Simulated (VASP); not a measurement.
# ZrPt3 (Pm-3m) in VASP: single point with r2SCAN

Aim: the single point of ZrPt3 with r2SCAN.

Program: VASP 6.6.1. These are calculated values, not measurements. Logs are shortened: lines on timing, memory, paths and dates and some standing lists are left out, and cuts for length are marked.

## (1) The cell of the first run

Symmetry: Pm-3m, No. 221, cubic system. Conventional cell: a = 3.990 Å, b = 3.990 Å, c = 3.990 Å, α = 90.00°, β = 90.00°, γ = 90.00°. Zr (site symmetry m-3m) has 12 Pt at 2.82 Å within 3.7 Å. Pt (site symmetry 4/mmm) has 4 Zr at 2.82 Å and 8 Pt at 2.82 Å within 3.7 Å.

## (2) Single point, r2SCAN

The input, POSCAR:

```
ZrPt3
1.0
    3.9900000000      0.0000000000      0.0000000000
    0.0000000000      3.9900000000      0.0000000000
    0.0000000000      0.0000000000      3.9900000000
Zr Pt
1 3
Direct
    0.0000000000      0.0000000000      0.0000000000
    0.0000000000      0.5000000000      0.5000000000
    0.5000000000      0.0000000000      0.5000000000
    0.5000000000      0.5000000000      0.0000000000
```

The input, INCAR.step1:

```
  PREC = Accurate
  ENCUT = 550
  ISMEAR = 1
  SIGMA = 0.05
  LREAL = F
  LASPH = T
  NELM = 120
  NBANDS = 29
  GGA = PE
  ALGO = Normal
  EDIFF = 1E-5
  LWAVE = T
  LCHARG = F
  GGA_COMPAT = F
```

The input, INCAR.step2:

```
  PREC = Accurate
  ENCUT = 550
  EDIFF = 1E-6
  ISMEAR = 1
  SIGMA = 0.05
  LREAL = F
  LASPH = T
  NELM = 120
  ALGO = Normal
  ISIF = 2
  LWAVE = F
  LCHARG = F
  METAGGA = R2SCAN
  LMIXTAU = T
  NBANDS = 29
  ISTART = 1
  GGA_COMPAT = F
```

The input, KPOINTS:

```
regular mesh
0
Gamma
  5 5 5
```

Potentials or basis: VASP PAW PBE potentials, release 64 (Zr_sv, Pt).

On the command line:

```
$ cat potpaw_PBE.64/Zr_sv/POTCAR potpaw_PBE.64/Pt/POTCAR > POTCAR
$ cp INCAR.step1 INCAR
$ mpirun -np 1 vasp_std > vasp.out
$ cp INCAR.step2 INCAR
$ mpirun -np 1 vasp_std > vasp.out
```

OUTCAR:

```text
PREC = Accurate
   ENCUT = 550
   EDIFF = 1E-6
   ISMEAR = 1
   LREAL = F
   LASPH = T
   NELM = 120
   ISIF = 2
   METAGGA = R2SCAN
   ISTART = 1

 ion  position               nearest neighbor table
   1  0.000  0.000  0.000-   2 2.82   3 2.82   4 2.82   2 2.82   3 2.82   2 2.82   4 2.82   2 2.82
                             3 2.82   4 2.82   3 2.82   4 2.82
   2  0.000  0.500  0.500-   1 2.82   3 2.82   4 2.82   1 2.82   4 2.82   1 2.82   3 2.82   1 2.82
                             3 2.82   4 2.82   4 2.82   3 2.82
   3  0.500  0.000  0.500-   1 2.82   2 2.82   4 2.82   1 2.82   4 2.82   2 2.82   4 2.82   4 2.82
                             1 2.82   2 2.82   1 2.82   2 2.82
   4  0.500  0.500  0.000-   1 2.82   2 2.82   3 2.82   2 2.82   3 2.82   1 2.82   3 2.82   3 2.82
                             1 2.82   2 2.82   2 2.82   1 2.82

  LATTYP: Found a simple cubic cell.
 ALAT       =     3.9900000000

  Lattice vectors:

 A1 = (   3.9900000000,   0.0000000000,   0.0000000000)
 A2 = (   0.0000000000,   3.9900000000,   0.0000000000)
 A3 = (   0.0000000000,   0.0000000000,   3.9900000000)

Analysis of symmetry for initial positions (statically):
=====================================================================
 Subroutine PRICEL returns:
 Original cell was already a primitive cell.

 Routine SETGRP: Setting up the symmetry group for a
 simple cubic supercell.

 Subroutine GETGRP returns: Found 48 space group operations
 (whereof 48 operations were pure point group operations)
 out of a pool of 48 trial point group operations.

The static configuration has the point symmetry O_h .

Analysis of symmetry for dynamics (positions and initial velocities):
=====================================================================
 Subroutine PRICEL returns:
 Original cell was already a primitive cell.

 Routine SETGRP: Setting up the symmetry group for a
 simple cubic supercell.

 Subroutine GETGRP returns: Found 48 space group operations
 (whereof 48 operations were pure point group operations)
 out of a pool of 48 trial point group operations.

The dynamic configuration has the point symmetry O_h .

 Subroutine INISYM returns: Found 48 space group operations
 (whereof 48 operations are pure point group operations),
 and found     1 'primitive' translations

----------------------------------------------------------------------------------------

                                     Primitive cell

  volume of cell :      63.5212

  direct lattice vectors                    reciprocal lattice vectors
     3.990000000  0.000000000  0.000000000     0.250626566  0.000000000  0.000000000
     0.000000000  3.990000000  0.000000000     0.000000000  0.250626566  0.000000000
     0.000000000  0.000000000  3.990000000     0.000000000  0.000000000  0.250626566

  length of vectors
     3.990000000  3.990000000  3.990000000     0.250626566  0.250626566  0.250626566

  position of ions in fractional coordinates (direct lattice)
     0.000000000  0.000000000  0.000000000
     0.000000000  0.500000000  0.500000000
     0.500000000  0.000000000  0.500000000
     0.500000000  0.500000000  0.000000000

  ion indices of the primitive-cell ions
   primitive index   ion index
                 1           1
                 2           2
                 3           3
                 4           4

----------------------------------------------------------------------------------------

 KPOINTS: regular mesh

Automatic generation of k-mesh.
 Grid dimensions read from file:
 generate k-points for:    5    5    5

 Generating k-lattice:

  Cartesian coordinates                     Fractional coordinates (reciprocal lattice)
     0.050125313  0.000000000  0.000000000     0.200000000  0.000000000  0.000000000
     0.000000000  0.050125313  0.000000000     0.000000000  0.200000000  0.000000000
     0.000000000  0.000000000  0.050125313     0.000000000  0.000000000  0.200000000

  Length of vectors
     0.050125313  0.050125313  0.050125313

  Shift w.r.t. Gamma in fractional coordinates (k-lattice)
     0.000000000  0.000000000  0.000000000

 Subroutine IBZKPT returns following result:
 ===========================================

 Found     10 irreducible k-points:

 Following reciprocal coordinates:
            Coordinates               Weight
  0.000000  0.000000  0.000000      1.000000
  0.200000  0.000000  0.000000      6.000000
  0.400000  0.000000  0.000000      6.000000
  0.200000  0.200000  0.000000     12.000000
  0.400000  0.200000  0.000000     24.000000
  0.400000  0.400000  0.000000     12.000000
  0.200000  0.200000  0.200000      8.000000
  0.400000  0.200000  0.200000     24.000000
  0.400000  0.400000  0.200000     24.000000
  0.400000  0.400000  0.400000      8.000000
   k-points           NKPTS =     10   k-points in BZ     NKDIM =     10   number of bands    NBANDS=     29
   number of dos      NEDOS =    301   number of ions     NIONS =      4
   total plane-waves  NPLWV =  32768
   dimension x,y,z NGX =    32 NGY =   32 NGZ =   32
   dimension x,y,z NGXF=    64 NGYF=   64 NGZF=   64
   ions per type =               1   3
   NGX,Y,Z   is equivalent  to a cutoff of  13.33, 13.33, 13.33 a.u.
   NGXF,Y,Z  is equivalent  to a cutoff of  26.67, 26.67, 26.67 a.u.
 SYSTEM =  unknown system
   PREC   = accura    normal or accurate (medium, high low for compatibility)
   ISTART =      1    job   : 0-new  1-cont  2-samecut
   ICHARG =      0    charge: 1-file 2-atom 10-const
   ISPIN  =      1    spin polarized calculation?
   LNONCOLLINEAR =      F non collinear calculations
   LSORBIT =      F    spin-orbit coupling
   LASPH  =      T    aspherical Exc in radial PAW
   ENCUT  =  550.0 eV  40.42 Ry    6.36 a.u.   7.63  7.63  7.63*2*pi/ulx,y,z
   NELM   =    120;   NELMIN=  2; NELMDL=  0     # of ELM steps
   EDIFF  = 0.1E-05   stopping-criterion for ELM
   LREAL  =      F    real-space projection
   EDIFFG = 0.1E-04   stopping-criterion for IOM
   NSW    =      0    number of steps for IOM
   IBRION =     -1    ionic relax: 0-MD 1-quasi-New 2-CG
   NFREE  =      0    steps in history (QN), initial steepest desc. (CG)
   ISIF   =      2    stress and relaxation
   ISYM   =      2    0-nonsym 1-usesym 2-fastsym
   POTIM  = 0.5000    time-step for ionic-motion
   TEBEG  =    0.0;   TEEND  =   0.0 temperature during run
   PSTRESS=    0.0 pullay stress
   NELECT =      42.0000    total number of electrons
   NUPDOWN=      -1.0000    fix difference up-down
   EMIN   =  10.00;   EMAX   =-10.00  energy-range for DOS
   EFERMI =   0.00;   METHOD = LEGACY
   ISMEAR =     1;   SIGMA  =   0.05  broadening in eV -4-tet -1-fermi 0-gaus
   EFERMI_NEDOS =   21; number of points for ismear=-14 and -15
   IALGO  =     38    algorithm
   IMIX   =      4    mixing-type and parameters
     AMIX     =   0.40;   BMIX     =  1.00
     AMIX_MAG =   1.60;   BMIX_MAG =  1.00
  volume/ion in A,a.u.               =      15.88       107.17
  Fermi-wavevector in a.u.,A,eV,Ry     =   1.426215  2.695156 27.675468  2.034090
  Thomas-Fermi vector in A             =   2.546516
   LORBIT       =      0    0 simple, 1 ext, 2 COOP (PROOUT), +10 PAW based schemes
   METAGGA = R2SCAN    functional components
   LHFCALC =     F    Hartree Fock is set to
   AEXX    =    0.0000 exact exchange contribution
   IVDW    =     0    specifies the selected vdW correction
   LEPSILON=     F    determine dielectric tensor
   LRPA    =     F    only Hartree local field effects (RPA)
 non-spin polarized calculation
 Methfessel and Paxton  Order N= 1 SIGMA  =   0.05
  energy-cutoff  :      550.00
  volume of cell :       63.52
 maximum number of plane-waves:      1876
 NGX is ok and might be reduce to    32
   NGX = 15   NGY = 15   NGZ = 15

 number of electron      42.0000011 magnetization

 Free energy of the ion-electron system (eV)
  ---------------------------------------------------
  ext. energy  EPLUGINS =         0.00000000
  ---------------------------------------------------
  free energy    TOTEN  =      -181.67028462 eV

  energy without entropy =     -181.67001229  energy(sigma->0) =     -181.67019384

 E-fermi :  12.4600     XC(G=0): -14.2537

 val. band max:       11.7085853517   @ k =   0.4000   0.0000   0.0000
 cond. band min:      12.4896173016   @ k =   0.4000   0.0000   0.0000
 fundamental gap:      0.7810319500
 Fermi energy:        12.4600429344

 k-point     1 :       0.0000    0.0000    0.0000
  band No.  band energies     occupation
      1     -39.5646      2.00000
      2     -16.8915      2.00000
      3     -16.8915      2.00000
      4     -16.8915      2.00000
      5       1.7465      2.00000
      6       4.4427      2.00000
[... 21 lines left out ...]
     28      16.1877      0.00000
     29      21.4212      0.00000

 k-point     2 :       0.2000    0.0000    0.0000
  band No.  band energies     occupation
      1     -39.5625      2.00000
      2     -16.9295      2.00000
      3     -16.8969      2.00000
      4     -16.8969      2.00000
      5       2.3013      2.00000
      6       4.7164      2.00000
[... 21 lines left out ...]
     28      17.2134      0.00000
     29      19.1380      0.00000

 k-point     3 :       0.4000    0.0000    0.0000
  band No.  band energies     occupation
      1     -39.5591      2.00000
      2     -16.9902      2.00000
      3     -16.9056      2.00000
      4     -16.9056      2.00000
      5       3.7054      2.00000
      6       5.0437      2.00000
[... 21 lines left out ...]
     28      19.6786      0.00000
     29      19.6786      0.00000

 k-point     4 :       0.2000    0.2000    0.0000
  band No.  band energies     occupation
      1     -39.5608      2.00000
      2     -16.9392      2.00000
      3     -16.9197      2.00000
      4     -16.9020      2.00000
      5       2.8059      2.00000
      6       5.0913      2.00000
[... 21 lines left out ...]
     28      18.6430      0.00000
     29      18.8278      0.00000

 k-point     5 :       0.4000    0.2000    0.0000
  band No.  band energies     occupation
      1     -39.5581      2.00000
      2     -16.9823      2.00000
      3     -16.9287      2.00000
      4     -16.9103      2.00000
      5       4.0966      2.00000
      6       5.4256      2.00000
[... 21 lines left out ...]
     28      18.1429      0.00000
     29      20.9284      0.00000

 k-point     6 :       0.4000    0.4000    0.0000
  band No.  band energies     occupation
      1     -39.5563      2.00000
      2     -16.9714      2.00000
      3     -16.9640      2.00000
      4     -16.9179      2.00000
      5       5.0538      2.00000
      6       5.9790      2.00000
[... 21 lines left out ...]
     28      17.3938      0.00000
     29      21.5793      0.00000

 k-point     7 :       0.2000    0.2000    0.2000
  band No.  band energies     occupation
      1     -39.5595      2.00000
      2     -16.9485      2.00000
      3     -16.9196      2.00000
      4     -16.9196      2.00000
      5       3.2135      2.00000
      6       5.2413      2.00000
[... 21 lines left out ...]
     28      17.4412      0.00000
     29      19.9973      0.00000

 k-point     8 :       0.4000    0.2000    0.2000
  band No.  band energies     occupation
      1     -39.5574      2.00000
      2     -16.9748      2.00000
      3     -16.9364      2.00000
      4     -16.9193      2.00000
      5       4.2265      2.00000
      6       5.3161      2.00000
[... 21 lines left out ...]
     28      18.0127      0.00000
     29      18.7450      0.00000

 k-point     9 :       0.4000    0.4000    0.2000
  band No.  band energies     occupation
      1     -39.5562      2.00000
      2     -16.9643      2.00000
      3     -16.9551      2.00000
      4     -16.9261      2.00000
      5       4.6042      2.00000
      6       5.1940      2.00000
[... 21 lines left out ...]
     28      17.1947      0.00000
     29      19.2482      0.00000

 k-point    10 :       0.4000    0.4000    0.4000
  band No.  band energies     occupation
      1     -39.5561      2.00000
      2     -16.9515      2.00000
      3     -16.9406      2.00000
      4     -16.9406      2.00000
      5       4.2886      2.00000
      6       4.5688      2.00000
[... 21 lines left out ...]
     28      15.8154      0.00000
     29      19.3964      0.00000

------------------------ aborting loop because EDIFF is reached ----------------------------------------

  FORCE on cell =-STRESS in cart. coord.  units (eV):
  Direction    XX          YY          ZZ          XY          YZ          ZX
  --------------------------------------------------------------------------------------
  -------------------------------------------------------------------------------------
  Total        2.6265859      2.6265859      2.6265859      0.0000000      0.0000000     -0.0000000
  in kB       66.2496372     66.2496372     66.2496372      0.0000000      0.0000000     -0.0000000
  external PRESSURE =      66.2496372 kB  Pullay stress =       0.0000000 kB

 VOLUME and BASIS-vectors are now :
 -----------------------------------------------------------------------------
  energy-cutoff  :      550.00
  volume of cell :       63.52
      direct lattice vectors                 reciprocal lattice vectors
     3.990000000  0.000000000  0.000000000     0.250626566  0.000000000  0.000000000
     0.000000000  3.990000000  0.000000000     0.000000000  0.250626566  0.000000000
     0.000000000  0.000000000  3.990000000     0.000000000  0.000000000  0.250626566

 POSITION                                       TOTAL-FORCE (eV/Angst)
 -----------------------------------------------------------------------------------
      0.00000      0.00000      0.00000         0.000000      0.000000      0.000000
      0.00000      1.99500      1.99500         0.000000      0.000000      0.000000
      1.99500      0.00000      1.99500         0.000000      0.000000      0.000000
      1.99500      1.99500      0.00000         0.000000      0.000000      0.000000
 -----------------------------------------------------------------------------------
    total drift:                                0.000000     -0.000000     -0.000000

  FREE ENERGIE OF THE ION-ELECTRON SYSTEM (eV)
  ---------------------------------------------------
  free  energy   TOTEN  =      -181.6702846166 eV

  energy  without entropy=     -181.6700122935  energy(sigma->0) =     -181.67019384
```

It took 2 min on 1 thread of Intel Xeon 8259CL, shared host; peak memory 0.19 GiB.

What came out:

* Free energy: -181.6703 eV
* Pressure: 6.6 GPa
* Band gap on the k mesh: zero (bands 21 and 22 overlap by 1.32 eV)

Caveat: the cell stands under pressure; the PAW data sets were made with another functional, which shifts forces and pressure a little; spin-orbit coupling is left out, which moves the levels of the heavy elements.

The gap in the log of VASP goes by the Fermi energy; the results here count the filled bands.